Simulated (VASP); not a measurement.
# TaF3 (Pm-3m) in VASP: a series of runs

The runs below take TaF3 through single point, with PBE+U.

All numbers are computed with VASP 6.6.1; they aren't measurements. Logs are shortened: lines on timing, memory, paths and dates and some standing lists are left out, and cuts for length are marked.

## (1) The crystal as given

It takes space group Pm-3m (No. 221, cubic). The conventional cell has a = 3.901 Å, b = 3.901 Å, c = 3.901 Å, α = 90.00°, β = 90.00°, γ = 90.00°. Ta (site symmetry m-3m) is surrounded by 6 F at 1.95 Å. F (site symmetry 4/mmm) has 2 Ta at 1.95 Å as nearest neighbours.

## (2) Single point, PBE+U, collinear spin, typed start

INCAR

```
ALGO = Normal
EDIFF = 1E-6
ENCUT = 520
GGA = PE
ISIF = 2
ISMEAR = 0
ISPIN = 2
LASPH = True
LCHARG = False
LDAU = True
LDAUJ = 0.9 0
LDAUL = 2 -1
LDAUPRINT = 1
LDAUTYPE = 1
LDAUU = 7 0
LMAXMIX = 4
LORBIT = 11
LREAL = False
LWAVE = False
MAGMOM = 2 0 0 0
NBANDS = 28
NELM = 150
PREC = Accurate
SIGMA = 0.05
```

KPOINTS

```
k-points
0
Gamma
  5 5 5
```

POSCAR

```
TaF3
1.0
    3.9012005900      0.0000000000      0.0000000000
    0.0000000000      3.9012005900      0.0000000000
    0.0000000000      0.0000000000      3.9012005900
Ta F
1 3
Direct
    0.0000000000      0.0000000000      0.0000000000
    0.5000000000      0.0000000000      0.0000000000
    0.0000000000      0.5000000000      0.0000000000
    0.0000000000      0.0000000000      0.5000000000
```

Potentials or basis: VASP PAW PBE potentials, release 64 (Ta_pv, F).

On the command line:

```
$ cat potpaw_PBE.64/Ta_pv/POTCAR potpaw_PBE.64/F/POTCAR > POTCAR
$ mpirun -np 1 vasp_std > vasp.out
```

OUTCAR:

```text
EDIFF = 1E-6
   ENCUT = 520
   GGA = PE
   ISIF = 2
   ISMEAR = 0
   ISPIN = 2
   LASPH = True
   LORBIT = 11
   LREAL = False
   NELM = 150
   PREC = Accurate

 ion  position               nearest neighbor table
   1  0.000  0.000  0.000-   2 1.95   3 1.95   4 1.95   4 1.95   3 1.95   2 1.95
   2  0.500  0.000  0.000-   1 1.95   1 1.95
   3  0.000  0.500  0.000-   1 1.95   1 1.95
   4  0.000  0.000  0.500-   1 1.95   1 1.95

  LATTYP: Found a simple cubic cell.
 ALAT       =     3.9012005900

  Lattice vectors:

 A1 = (   3.9012005900,   0.0000000000,   0.0000000000)
 A2 = (   0.0000000000,   3.9012005900,   0.0000000000)
 A3 = (   0.0000000000,   0.0000000000,   3.9012005900)

Analysis of symmetry for initial positions (statically):
=====================================================================
 Subroutine PRICEL returns:
 Original cell was already a primitive cell.

 Routine SETGRP: Setting up the symmetry group for a
 simple cubic supercell.

 Subroutine GETGRP returns: Found 48 space group operations
 (whereof 48 operations were pure point group operations)
 out of a pool of 48 trial point group operations.

The static configuration has the point symmetry O_h .

Analysis of symmetry for dynamics (positions and initial velocities):
=====================================================================
 Subroutine PRICEL returns:
 Original cell was already a primitive cell.

 Routine SETGRP: Setting up the symmetry group for a
 simple cubic supercell.

 Subroutine GETGRP returns: Found 48 space group operations
 (whereof 48 operations were pure point group operations)
 out of a pool of 48 trial point group operations.

The dynamic configuration has the point symmetry O_h .

Analysis of structural, dynamic, and magnetic symmetry:
=====================================================================
 Subroutine PRICEL returns:
 Original cell was already a primitive cell.
[... 167 lines left out ...]
  o =  0.1736  v =  0.0000 -0.0000 -0.9969  0.0000  0.0783  0.0000  0.0000  0.0000  0.0000  0.0000      0.0000  0.0000  0.0000  0.0000  0.0000  0.0000  0.0000  0.0000  0.0000  0.0000
  o =  0.1736  v =  0.0000 -0.0000  0.0783  0.0000  0.9969  0.0000  0.0000  0.0000  0.0000  0.0000      0.0000  0.0000  0.0000  0.0000  0.0000  0.0000  0.0000  0.0000  0.0000  0.0000
  o =  0.5774  v =  1.0000  0.0000  0.0000  0.0000  0.0000  0.0000  0.0000  0.0000  0.0000  0.0000      0.0000  0.0000  0.0000  0.0000  0.0000  0.0000  0.0000  0.0000  0.0000  0.0000
  o =  0.5774  v =  0.0000  0.0920 -0.0000 -0.9958  0.0000  0.0000  0.0000  0.0000  0.0000  0.0000      0.0000  0.0000  0.0000  0.0000  0.0000  0.0000  0.0000  0.0000  0.0000  0.0000
  o =  0.5774  v =  0.0000  0.9958 -0.0000  0.0920 -0.0000  0.0000  0.0000  0.0000  0.0000  0.0000      0.0000  0.0000  0.0000  0.0000  0.0000  0.0000  0.0000  0.0000  0.0000  0.0000

 number of electron      32.0000001 magnetization       2.0001982

 Free energy of the ion-electron system (eV)
  ---------------------------------------------------
  ext. energy  EPLUGINS =         0.00000000
  ---------------------------------------------------
  free energy    TOTEN  =       -21.46422037 eV

  energy without entropy =      -21.45535722  energy(sigma->0) =      -21.45978880

 E-fermi :   4.4886     XC(G=0):  -8.9797

 val. band max:        4.4564305162   @ k =   0.4000   0.2000   0.0000
 cond. band min:       4.5113865602   @ k =   0.4000   0.2000   0.2000
 fundamental gap:      0.0549560440
 Fermi energy:         4.4886288412

 spin component 1

 k-point     1 :       0.0000    0.0000    0.0000
  band No.  band energies     occupation
      1     -32.7080      1.00000
      2     -32.7080      1.00000
      3     -32.7079      1.00000
      4     -23.8852      1.00000
      5     -23.3935      1.00000
      6     -23.3935      1.00000
[... 299 lines left out ...]
     27      14.2448      0.00000
     28      15.6816      0.00000
 Fermi energy:         4.4886288412

 spin component 2

 k-point     1 :       0.0000    0.0000    0.0000
  band No.  band energies     occupation
      1     -31.6335      1.00000
      2     -31.6335      1.00000
      3     -31.6335      1.00000
      4     -23.8063      1.00000
      5     -23.3663      1.00000
      6     -23.3663      1.00000
[... 299 lines left out ...]
     27      15.0262      0.00000
     28      16.7174      0.00000

------------------------ aborting loop because EDIFF is reached ----------------------------------------

  FORCE on cell =-STRESS in cart. coord.  units (eV):
  Direction    XX          YY          ZZ          XY          YZ          ZX
  --------------------------------------------------------------------------------------
  -------------------------------------------------------------------------------------
  Total       14.7787524     14.7787524     14.7787524      0.0000000     -0.0000000      0.0000000
  in kB      398.7984951    398.7984951    398.7984951      0.0000000     -0.0000000      0.0000000
  external PRESSURE =     398.7984951 kB  Pullay stress =       0.0000000 kB

 VOLUME and BASIS-vectors are now :
 -----------------------------------------------------------------------------
  energy-cutoff  :      520.00
  volume of cell :       59.37
      direct lattice vectors                 reciprocal lattice vectors
     3.901200590  0.000000000  0.000000000     0.256331346  0.000000000  0.000000000
     0.000000000  3.901200590  0.000000000     0.000000000  0.256331346  0.000000000
     0.000000000  0.000000000  3.901200590     0.000000000  0.000000000  0.256331346

 POSITION                                       TOTAL-FORCE (eV/Angst)
 -----------------------------------------------------------------------------------
      0.00000      0.00000      0.00000         0.000000      0.000000      0.000000
      1.95060      0.00000      0.00000         0.000000      0.000000      0.000000
      0.00000      1.95060      0.00000         0.000000      0.000000      0.000000
      0.00000      0.00000      1.95060         0.000000      0.000000      0.000000
 -----------------------------------------------------------------------------------
    total drift:                                0.000000      0.000000      0.000000

  FREE ENERGIE OF THE ION-ELECTRON SYSTEM (eV)
  ---------------------------------------------------
  free  energy   TOTEN  =       -21.4642203705 eV

  energy  without entropy=      -21.4553572213  energy(sigma->0) =      -21.45978880

 total charge

# of ion       s       p       d       tot
------------------------------------------
    1        0.261   6.257   2.503   9.020
    2        1.740   4.457   0.000   6.197
    3        1.740   4.457   0.000   6.197
    4        1.740   4.457   0.000   6.197
--------------------------------------------------
tot          5.479  19.628   2.503  27.610

 magnetization (x)

# of ion       s       p       d       tot
------------------------------------------
    1        0.012   0.010   1.589   1.611
    2       -0.001   0.012   0.000   0.011
    3       -0.001   0.012   0.000   0.011
    4       -0.001   0.012   0.000   0.011
--------------------------------------------------
tot          0.011   0.045   1.589   1.644
```

Run time: 18 s. Hardware: 1 thread of AMD EPYC 9R45 (Zen 5), shared host; peak memory 0.16 GiB.

Results:

```
Free energy                                           : -21.4642 eV
Pressure                                              : 39.9 GPa
Band gap on the k mesh                                : none (metal or under the smearing width)
Net moment                                            : 2.00 μB per cell
Site moments                                          : Ta +1.61; F +0.01 μB
Valence electrons inside the program's atomic spheres : Ta 9.02; F 6.20
```

Levels at points of the mesh, in eV from the Fermi level:
Spin up:
```csv
k point,band 15,band 16,band 17,band 18,band 19,band 20,band 21,band 22
"(0.00, 0.00, 0.00)",-8.46,-2.11,-2.11,-2.11,-0.10,4.50,4.50,9.01
```
Spin down:
```
           k point  band 13  band 14  band 15  band 16  band 17  band 18
(0.00, 0.00, 0.00)    -8.41    -8.41    -8.41     0.24     2.31     2.31
```

Eigenvalues of the final occupation matrices:
```tsv
site	spin	trace	eigenvalues
site 1 d	1	2.08	0.17 0.17 0.58 0.58 0.58
site 1 d	2	0.47	0.04 0.04 0.04 0.17 0.17
```

Caveat: the pressure on the cell as given is tens of GPa. The state reached can hang on the start; a lower one may exist.

## (3) Single point, PBE+U, collinear spin, twin_end start

INCAR

```
SYSTEM = TaF3
  PREC = Accurate
  ENCUT = 520
  EDIFF = 1E-7
  ISMEAR = 0
  SIGMA = 0.05
  LREAL = .FALSE.
  LASPH = .TRUE.
  NELM = 150
  ALGO = Normal
  ISIF = 2
  LWAVE = .FALSE.
  LCHARG = .FALSE.
  ISPIN = 2
  MAGMOM = 0.84 0.06 0.06 0.06
  LORBIT = 11
  LMAXMIX = 4
  LDAU = .TRUE.
  LDAUTYPE = 1
  LDAUL = 2 -1
  LDAUU = 7 0
  LDAUJ = 0.9 0
  LDAUPRINT = 1
  GGA = PE
  NBANDS = 28
```

KPOINTS

```
Automatic mesh
0
G
  5 5 5
  0 0 0
```

POSCAR is that of step 2.

Potentials or basis: VASP PAW PBE potentials, release 64 (Ta_pv, F).

On the command line:

```
$ cat potpaw_PBE.64/Ta_pv/POTCAR potpaw_PBE.64/F/POTCAR > POTCAR
$ mpirun -np 1 vasp_std > vasp.out
```

OUTCAR:

```text
SYSTEM = TaF3
   PREC = Accurate
   ENCUT = 520
   EDIFF = 1E-7
   ISMEAR = 0
   LREAL = .FALSE.
   LASPH = .TRUE.
   NELM = 150
   ISIF = 2
   ISPIN = 2
   LORBIT = 11
   GGA = PE

 ion  position               nearest neighbor table
   1  0.000  0.000  0.000-   2 1.95   3 1.95   4 1.95   4 1.95   3 1.95   2 1.95
   2  0.500  0.000  0.000-   1 1.95   1 1.95
   3  0.000  0.500  0.000-   1 1.95   1 1.95
   4  0.000  0.000  0.500-   1 1.95   1 1.95

  LATTYP: Found a simple cubic cell.
 ALAT       =     3.9012005900

  Lattice vectors:

 A1 = (   3.9012005900,   0.0000000000,   0.0000000000)
 A2 = (   0.0000000000,   3.9012005900,   0.0000000000)
 A3 = (   0.0000000000,   0.0000000000,   3.9012005900)

Analysis of symmetry for initial positions (statically):
=====================================================================
 Subroutine PRICEL returns:
 Original cell was already a primitive cell.

 Routine SETGRP: Setting up the symmetry group for a
 simple cubic supercell.

 Subroutine GETGRP returns: Found 48 space group operations
 (whereof 48 operations were pure point group operations)
 out of a pool of 48 trial point group operations.

The static configuration has the point symmetry O_h .

Analysis of symmetry for dynamics (positions and initial velocities):
=====================================================================
 Subroutine PRICEL returns:
 Original cell was already a primitive cell.

 Routine SETGRP: Setting up the symmetry group for a
 simple cubic supercell.

 Subroutine GETGRP returns: Found 48 space group operations
 (whereof 48 operations were pure point group operations)
 out of a pool of 48 trial point group operations.

The dynamic configuration has the point symmetry O_h .

Analysis of structural, dynamic, and magnetic symmetry:
=====================================================================
 Subroutine PRICEL returns:
 Original cell was already a primitive cell.

 Routine SETGRP: Setting up the symmetry group for a
 simple cubic supercell.

 Subroutine GETGRP returns: Found 48 space group operations
 (whereof 48 operations were pure point group operations)
 out of a pool of 48 trial point group operations.
[... 181 lines left out ...]
 fundamental gap:      0.0549695111
 Fermi energy:         4.4894642152

 spin component 1

 k-point     1 :       0.0000    0.0000    0.0000
  band No.  band energies     occupation
      1     -32.7071      1.00000
      2     -32.7070      1.00000
      3     -32.7070      1.00000
      4     -23.8850      1.00000
      5     -23.3932      1.00000
      6     -23.3932      1.00000
[... 299 lines left out ...]
     27      14.2446      0.00000
     28      15.6816      0.00000
 Fermi energy:         4.4894642152

 spin component 2

 k-point     1 :       0.0000    0.0000    0.0000
  band No.  band energies     occupation
      1     -31.6326      1.00000
      2     -31.6326      1.00000
      3     -31.6326      1.00000
      4     -23.8061      1.00000
      5     -23.3662      1.00000
      6     -23.3662      1.00000
[... 299 lines left out ...]
     27      15.0261      0.00000
     28      16.7173      0.00000

------------------------ aborting loop because EDIFF is reached ----------------------------------------

  FORCE on cell =-STRESS in cart. coord.  units (eV):
  Direction    XX          YY          ZZ          XY          YZ          ZX
  --------------------------------------------------------------------------------------
  -------------------------------------------------------------------------------------
  Total       14.7691859     14.7691859     14.7691859      0.0000000      0.0000000      0.0000000
  in kB      398.5403475    398.5403475    398.5403475      0.0000000      0.0000000      0.0000000
  external PRESSURE =     398.5403475 kB  Pullay stress =       0.0000000 kB

 VOLUME and BASIS-vectors are now :
 -----------------------------------------------------------------------------
  energy-cutoff  :      520.00
  volume of cell :       59.37
      direct lattice vectors                 reciprocal lattice vectors
     3.901200590  0.000000000  0.000000000     0.256331346  0.000000000  0.000000000
     0.000000000  3.901200590  0.000000000     0.000000000  0.256331346  0.000000000
     0.000000000  0.000000000  3.901200590     0.000000000  0.000000000  0.256331346

 POSITION                                       TOTAL-FORCE (eV/Angst)
 -----------------------------------------------------------------------------------
      0.00000      0.00000      0.00000         0.000000      0.000000      0.000000
      1.95060      0.00000      0.00000         0.000000      0.000000      0.000000
      0.00000      1.95060      0.00000         0.000000      0.000000      0.000000
      0.00000      0.00000      1.95060         0.000000      0.000000      0.000000
 -----------------------------------------------------------------------------------
    total drift:                                0.000000      0.000000      0.000000

  FREE ENERGIE OF THE ION-ELECTRON SYSTEM (eV)
  ---------------------------------------------------
  free  energy   TOTEN  =       -21.4642214238 eV

  energy  without entropy=      -21.4553602532  energy(sigma->0) =      -21.45979084

 total charge

# of ion       s       p       d       tot
------------------------------------------
    1        0.261   6.257   2.503   9.020
    2        1.740   4.457   0.000   6.197
    3        1.740   4.457   0.000   6.197
    4        1.740   4.457   0.000   6.197
--------------------------------------------------
tot          5.479  19.628   2.503  27.610

 magnetization (x)

# of ion       s       p       d       tot
------------------------------------------
    1        0.012   0.010   1.589   1.611
    2       -0.001   0.012   0.000   0.011
    3       -0.001   0.012   0.000   0.011
    4       -0.001   0.012   0.000   0.011
--------------------------------------------------
tot          0.011   0.045   1.589   1.644
```

OSZICAR:

```text
N       E                     dE             d eps       ncg     rms          rms(c)
DAV:   1     0.266726591490E+03    0.26673E+03   -0.17386E+04  1120   0.111E+03
DAV:   2    -0.984018594295E+01   -0.27657E+03   -0.26683E+03  1348   0.336E+02
DAV:   3    -0.229992003868E+02   -0.13159E+02   -0.13044E+02  1332   0.711E+01
DAV:   4    -0.231054481207E+02   -0.10625E+00   -0.10615E+00  1288   0.695E+00
DAV:   5    -0.231063969316E+02   -0.94881E-03   -0.94835E-03  1328   0.639E-01    0.312E+01
DAV:   6    -0.207681337350E+02    0.23383E+01   -0.82060E+00  1224   0.253E+01    0.153E+01
DAV:   7    -0.213158670458E+02   -0.54773E+00   -0.14492E+00  1200   0.668E+00    0.928E+00
DAV:   8    -0.213784373767E+02   -0.62570E-01   -0.40214E-01  1164   0.401E+00    0.293E+00
DAV:   9    -0.214524338455E+02   -0.73996E-01   -0.10914E-01  1136   0.185E+00    0.554E-01
DAV:  10    -0.214619871568E+02   -0.95533E-02   -0.83478E-03  1236   0.583E-01    0.198E-01
DAV:  11    -0.214635093350E+02   -0.15222E-02   -0.62187E-04  1156   0.188E-01    0.146E-01
DAV:  12    -0.214641742883E+02   -0.66495E-03   -0.27932E-04  1152   0.109E-01    0.401E-02
DAV:  13    -0.214642179504E+02   -0.43662E-04   -0.11019E-04  1140   0.607E-02    0.126E-02
DAV:  14    -0.214642212520E+02   -0.33016E-05   -0.91340E-06  1176   0.173E-02    0.583E-03
DAV:  15    -0.214642212175E+02    0.34511E-07   -0.29466E-06  1180   0.107E-02    0.218E-03
DAV:  16    -0.214642214393E+02   -0.22184E-06   -0.46764E-07  1060   0.485E-03    0.169E-03
DAV:  17    -0.214642214238E+02    0.15516E-07   -0.18071E-07   976   0.298E-03
   1 F= -.21464221E+02 E0= -.21459791E+02  d E =-.886117E-02  mag=     2.0000
```

It took 21 s on 1 thread of AMD EPYC 9R45 (Zen 5), shared host; peak memory 0.16 GiB.

Results:

```yaml
Free_energy: -21.4642 eV
Pressure: 39.9 GPa
Band_gap_on_the_k_mesh: none (metal or under the smearing width)
Net_moment: 2.00 μB per cell
Site_moments: Ta +1.61; F +0.01 μB
Valence_electrons_inside_the_program's_atomic_spheres: Ta 9.02; F 6.20
```

Levels at points of the mesh, in eV from the Fermi level:
Spin up:
| k point | band 15 | band 16 | band 17 | band 18 | band 19 | band 20 | band 21 | band 22 |
| --- | --- | --- | --- | --- | --- | --- | --- | --- |
| (0.00, 0.00, 0.00) | -8.46 | -2.11 | -2.11 | -2.11 | -0.10 | 4.50 | 4.50 | 9.01 |
Spin down:
```
           k point  band 13  band 14  band 15  band 16  band 17  band 18
(0.00, 0.00, 0.00)    -8.41    -8.41    -8.41     0.24     2.31     2.31
```

Eigenvalues of the final occupation matrices:
| site | spin | trace | eigenvalues |
| --- | --- | --- | --- |
| site 1 d | 1 | 2.08 | 0.17 0.17 0.58 0.58 0.58 |
| site 1 d | 2 | 0.47 | 0.04 0.04 0.04 0.17 0.17 |

Caveat: the pressure on the cell as given is tens of GPa. Spin-orbit coupling is left out, which matters for the levels of Ta.

## (4) Single point, PBE+U, collinear spin, twin_end start

INCAR

```
ALGO = Normal ; EDIFF = 1E-6
ENCUT = 520 ; GGA = PE
ISIF = 2 ; ISMEAR = 0
ISPIN = 2 ; LASPH = T
LCHARG = F ; LDAU = T
LDAUJ = 0.9 0 ; LDAUL = 2 -1
LDAUPRINT = 1 ; LDAUTYPE = 1
LDAUU = 7 0 ; LMAXMIX = 4
LORBIT = 11 ; LREAL = F
LWAVE = F ; MAGMOM = 0.84 0.07 0.07 0.05
NBANDS = 28 ; NELM = 150
PREC = Accurate ; SIGMA = 0.05
```

KPOINTS

```
k-points
0
Gamma
  5 5 5
```

POSCAR is that of step 3.

On the command line:

```
$ cat potpaw_PBE.64/Ta_pv/POTCAR potpaw_PBE.64/F/POTCAR > POTCAR
$ mpirun -np 1 vasp_std > vasp.out
```

Wall time 34 s (1 thread of AMD EPYC 9R45 (Zen 5), shared host); peak memory 0.18 GiB.

The run converged, but a check on its numbers failed (symmetry, net force, bounds or a known fault of this set-up), so they aren't taken as properties of the crystal.

Caveat: the pressure on the cell as given is tens of GPa; the result breaks the symmetry of the cell.
